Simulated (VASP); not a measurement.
# KHfO3 (P1) in VASP: further runs, part 3 of 3

VASP 6.6.1. The steps go on from the part before.

### Step 5. Single point, r2SCAN

The input, POSCAR:

```
KHfO3
1.0
    4.1438177198     -0.0030554877     -0.0007283376
   -0.0030475804      4.1518648016      0.0019605719
   -0.0007289200      0.0019663778      4.1545008558
K Hf O
1 1 3
Direct
    0.5136385358      0.4986582843      0.5149393067
    0.0080689963     -0.0059041470      0.0097677012
    0.5082529924     -0.0108247839      0.0192035289
   -0.0006487053      0.4969580741      0.0026771275
    0.0131384088      0.0016279223      0.5090807637
```

The input, INCAR.step1:

```
ALGO     = Normal         # electronic algorithm
EDIFF    = 1E-4           # SCF threshold, eV
ENCUT    = 520            # plane-wave cutoff, eV
GGA      = PE             # functional
ISMEAR   = 0              # smearing method
LASPH    = T              # aspherical terms in the spheres
LCHARG   = F              # write CHGCAR
LREAL    = F              # projectors in reciprocal space
LWAVE    = T              # write WAVECAR
NBANDS   = 26             # bands
NELM     = 60             # most SCF steps
PREC     = Accurate       # precision mode
SIGMA    = 0.1            # smearing width, eV
```

The input, INCAR.step2:

```
ALGO     = Normal         # electronic algorithm
EDIFF    = 1E-6           # SCF threshold, eV
ENCUT    = 520            # plane-wave cutoff, eV
ISIF     = 2              # what is computed and relaxed
ISMEAR   = 0              # smearing method
ISTART   = 1            
LASPH    = T              # aspherical terms in the spheres
LCHARG   = T              # write CHGCAR
LELF     = T              # ELF
LMIXTAU  = T            
LREAL    = F              # projectors in reciprocal space
LVHAR    = T            
LWAVE    = F              # write WAVECAR
METAGGA  = R2SCAN         # meta-GGA
NBANDS   = 26             # bands
NELM     = 60             # most SCF steps
PREC     = Accurate       # precision mode
SIGMA    = 0.1            # smearing width, eV
```

The input, KPOINTS:

```
k-points
0
Gamma
  5 5 5
```

Potentials or basis: VASP PAW PBE potentials, release 64 (K_sv, Hf_pv, O).

Started as:

```console
> cat potpaw_PBE.64/K_sv/POTCAR potpaw_PBE.64/Hf_pv/POTCAR potpaw_PBE.64/O/POTCAR > POTCAR
> cp INCAR.step1 INCAR
> mpirun -np 1 vasp_std > vasp.out
> cp INCAR.step2 INCAR
> mpirun -np 1 vasp_std > vasp.out
```

OUTCAR:

```text
EDIFF = 1E-6
   ENCUT = 520
   ISIF = 2
   ISMEAR = 0
   ISTART = 1
   LASPH = T
   LREAL = F
   METAGGA = R2SCAN
   NELM = 60
   PREC = Accurate

 ion  position               nearest neighbor table
   1  0.514  0.499  0.515-   4 2.86   2 3.56   2 3.58   2 3.58   2 3.59   2 3.60   2 3.61   2 3.61
                             2 3.63
   2  0.008  0.994  0.010-   4 2.06   3 2.07   3 2.07   5 2.07   5 2.08   4 2.09   1 3.56   1 3.58
                             1 3.58   1 3.59   1 3.60   1 3.61   1 3.61   1 3.63
   3  0.508  0.989  0.019-   2 2.07   2 2.07
   4  0.999  0.497  0.003-   2 2.06   2 2.09   1 2.86
   5  0.013  0.002  0.509-   2 2.07   2 2.08

  LATTYP: Found a triclinic cell.
 ALAT       =     4.1545013851
 B/A-ratio  =     1.4130965239
 C/A-ratio  =     1.7317970014
 COS(alpha) =     0.0000621161
 COS(beta)  =     0.5781830769
 COS(gamma) =     0.7069969582

  Lattice vectors:

 A1 = (   0.0007289200,  -0.0019663778,  -4.1545008558)
 A2 = (  -0.0023186604,   4.1498984238,  -4.1525402839)
 A3 = (   4.1475942202,  -4.1568866671,  -4.1571897653)
[... 179 lines left out ...]
  energy without entropy =      -82.85624460  energy(sigma->0) =      -82.85900291

 E-fermi :   0.0085     XC(G=0): -10.7745

 val. band max:       -0.0386124249   @ k =   0.0000   0.0000   0.0000
 cond. band min:       0.2429318454   @ k =   0.4000   0.4000   0.4000
 fundamental gap:      0.2815442702
 Fermi energy:         0.0084713658

 k-point     1 :       0.0000    0.0000    0.0000
  band No.  band energies     occupation
      1     -29.2395      2.00000
      2     -29.2373      2.00000
      3     -29.2364      2.00000
      4     -28.1697      2.00000
      5     -17.4641      2.00000
      6     -16.9021      2.00000
[... 685 lines left out ...]
     25      10.5230      0.00000
     26      10.6765      0.00000

 [... further k-points ...]

------------------------ aborting loop because EDIFF is reached ----------------------------------------

  FORCE on cell =-STRESS in cart. coord.  units (eV):
  Direction    XX          YY          ZZ          XY          YZ          ZX
  --------------------------------------------------------------------------------------
  -------------------------------------------------------------------------------------
  Total       -0.5808580     -0.8239459     -0.8853248      0.0294176     -0.0099756      0.0139739
  in kB      -13.0202173    -18.4691511    -19.8449893      0.6594098     -0.2236080      0.3132308
  external PRESSURE =     -17.1114526 kB  Pullay stress =       0.0000000 kB

 VOLUME and BASIS-vectors are now :
 -----------------------------------------------------------------------------
  energy-cutoff  :      520.00
  volume of cell :       71.48
      direct lattice vectors                 reciprocal lattice vectors
     4.143817720 -0.003055488 -0.000728338     0.241323494  0.000177118  0.000042257
    -0.003047580  4.151864802  0.001960572     0.000177578  0.240855811 -0.000113969
    -0.000728920  0.001966378  4.154500856     0.000042223 -0.000113632  0.240702864

 POSITION                                       TOTAL-FORCE (eV/Angst)
 -----------------------------------------------------------------------------------
      2.12653      2.06980      2.13992        -0.070649     -0.045014     -0.063236
      0.03040      4.12735      0.04252         0.036552      0.136392      0.026519
      2.10308      4.10541      0.08135        -0.038845      0.092020     -0.122632
      4.13961      2.06025      0.01137         0.123111     -0.120657      0.082684
      0.05407      0.00772      2.11497        -0.050170     -0.062740      0.076665
 -----------------------------------------------------------------------------------
    total drift:                                0.002173      0.000721     -0.002791

  FREE ENERGIE OF THE ION-ELECTRON SYSTEM (eV)
  ---------------------------------------------------
  free  energy   TOTEN  =       -82.8617612266 eV

  energy  without entropy=      -82.8562445995  energy(sigma->0) =      -82.85900291
```

OUTCAR.step1:

```text
EDIFF = 1E-4
   ENCUT = 520
   GGA = PE
   ISMEAR = 0
[... 935 lines left out ...]
      0.03040      4.12735      0.04252         0.039471      0.140520      0.020995
      2.10308      4.10541      0.08135        -0.038346      0.083724     -0.109027
      4.13961      2.06025      0.01137         0.111721     -0.126521      0.074001
      0.05407      0.00772      2.11497        -0.043227     -0.052961      0.074689
 -----------------------------------------------------------------------------------
    total drift:                                0.000219     -0.000266     -0.000131

  FREE ENERGIE OF THE ION-ELECTRON SYSTEM (eV)
  ---------------------------------------------------
  free  energy   TOTEN  =       -38.5006286031 eV

  energy  without entropy=      -38.4953295467  energy(sigma->0) =      -38.49797907
```

It took 6.2 min on 1 thread of Intel Xeon 8259CL, shared host; peak memory 0.27 GiB.

Results:

```yaml
Free_energy: -82.8618 eV
Pressure: -1.7 GPa
Largest_force: 0.191 eV/Å
Band_gap_on_the_k_mesh: zero (an odd number of electrons rules out a gap without spin polarisation)
```

Forces on the atoms (eV/Å):
```
K   -0.071 -0.045 -0.063
Hf   0.037  0.136  0.027
O   -0.039  0.092 -0.123
O    0.123 -0.121  0.083
O   -0.050 -0.063  0.077
```

Stress tensor (GPa, compression positive):
```
-1.30  0.07  0.03
 0.07 -1.85 -0.02
 0.03 -0.02 -1.98
```

Caveat: the PAW data sets were made with another functional, which shifts forces and pressure a little; spin-orbit coupling is left out, which moves the levels of the heavy elements; an odd number of electrons without spin polarisation forces a metal; a magnetic or distorted state may lie lower.

### Step 6. Single point, r2SCAN

This run uses another cell than the first one, of 14.32 Å³/atom.

The input, POSCAR:

```
KHfO3
1.0
    4.1454844701     -0.0030771150     -0.0007593816
   -0.0030714638      4.1565336877      0.0018152708
   -0.0007597843      0.0018196596      4.1559516109
K Hf O
1 1 3
Direct
    0.5152557470      0.4986048288      0.5139262816
    0.0060259201     -0.0062862773      0.0160971261
    0.5087172456     -0.0135450631      0.0182940199
   -0.0019578637      0.5004702622     -0.0013288601
    0.0144101605      0.0012715146      0.5086817753
```

The input, INCAR.step1:

```
  ALGO = Normal
  EDIFF = 1E-4
  ENCUT = 520
  GGA = PE
  ISMEAR = 0
  LASPH = T
  LCHARG = F
  LREAL = F
  LWAVE = T
  NBANDS = 26
  NELM = 60
  PREC = Accurate
  SIGMA = 0.1
```

The input, INCAR.step2:

```
  ALGO = Normal
  EDIFF = 1E-6
  ENCUT = 520
  ISIF = 2
  ISMEAR = 0
  ISTART = 1
  LASPH = T
  LCHARG = F
  LMIXTAU = T
  LREAL = F
  LWAVE = F
  METAGGA = R2SCAN
  NBANDS = 26
  NELM = 60
  PREC = Accurate
  SIGMA = 0.1
```

KPOINTS is that of step 5.

Potentials or basis: VASP PAW PBE potentials, release 64 (K_sv, Hf_pv, O).

Started as:

```console
> cat potpaw_PBE.64/K_sv/POTCAR potpaw_PBE.64/Hf_pv/POTCAR potpaw_PBE.64/O/POTCAR > POTCAR
> cp INCAR.step1 INCAR
> mpirun -np 1 vasp_std > vasp.out
> cp INCAR.step2 INCAR
> mpirun -np 1 vasp_std > vasp.out
```

Wall time 6.2 min (1 thread of Intel Xeon 8259CL, shared host); peak memory 0.27 GiB.

The run converged. Its results:

```
Free energy            : -82.8472 eV
Pressure               : -1.9 GPa
Largest force          : 0.425 eV/Å
Band gap on the k mesh : zero (an odd number of electrons rules out a gap without spin polarisation)
```

Forces in eV/Å, atoms in the order of the input:
```
K   -0.106 -0.043 -0.006
Hf   0.161  0.246 -0.307
O   -0.128  0.167 -0.086
O    0.140 -0.355  0.163
O   -0.067 -0.016  0.237
```

Stress tensor (GPa, compression positive):
```
-1.40  0.06  0.03
 0.06 -2.22  0.01
 0.03  0.01 -1.97
```

Levels at points of the mesh, in eV from the Fermi level:
| k point | band 17 | band 18 | band 19 | band 20 | band 21 | band 22 |
| --- | --- | --- | --- | --- | --- | --- |
| (0.00, 0.00, 0.00) | -0.09 | -0.07 | -0.04 | 5.29 | 5.30 | 5.34 |

Caveat: the PAW data sets were made with another functional, which shifts forces and pressure a little; spin-orbit coupling is left out, which moves the levels of the heavy elements; an odd number of electrons without spin polarisation forces a metal; a magnetic or distorted state may lie lower.

### Step 7. Overview

```tsv
cell	gap on the mesh (eV)	pressure (GPa)	largest force (eV/Å)
a = 4.151, b = 4.147, c = 4.148 Å, 5 atoms, atomic positions A	none	-1.5	0.07
a = 4.151, b = 4.147, c = 4.148 Å, 5 atoms, atomic positions B	none	-1.6	0.04
a = 4.151, b = 4.148, c = 4.148 Å, 5 atoms, atomic positions C	none	-1.6	0.01
a = 4.144, b = 4.152, c = 4.155 Å, angles 89.9, 90.0, 90.1°, 5 atoms, atomic positions D	none	-1.7	0.19
a = 4.145, b = 4.157, c = 4.156 Å, angles 89.9, 90.0, 90.1°, 5 atoms, atomic positions E	none	-1.9	0.42
```

Alike in all rows: task single point; level r2SCAN; potentials or basis VASP PAW PBE potentials, release 64 (K_sv, Hf_pv, O); no spin polarisation; k mesh 5 × 5 × 5; cutoff (eV) 520; smearing gaussian 0.1 eV.

Caveats: the PAW data sets were made with another functional, which shifts forces and pressure a little; spin-orbit coupling is left out, which moves the levels of the heavy elements; an odd number of electrons without spin polarisation forces a metal; a magnetic or distorted state may lie lower.

Total energies depend on the potentials used, so only differences within one code and one set of settings carry meaning.

The gap in the log of VASP goes by the Fermi energy; the results here count the filled bands.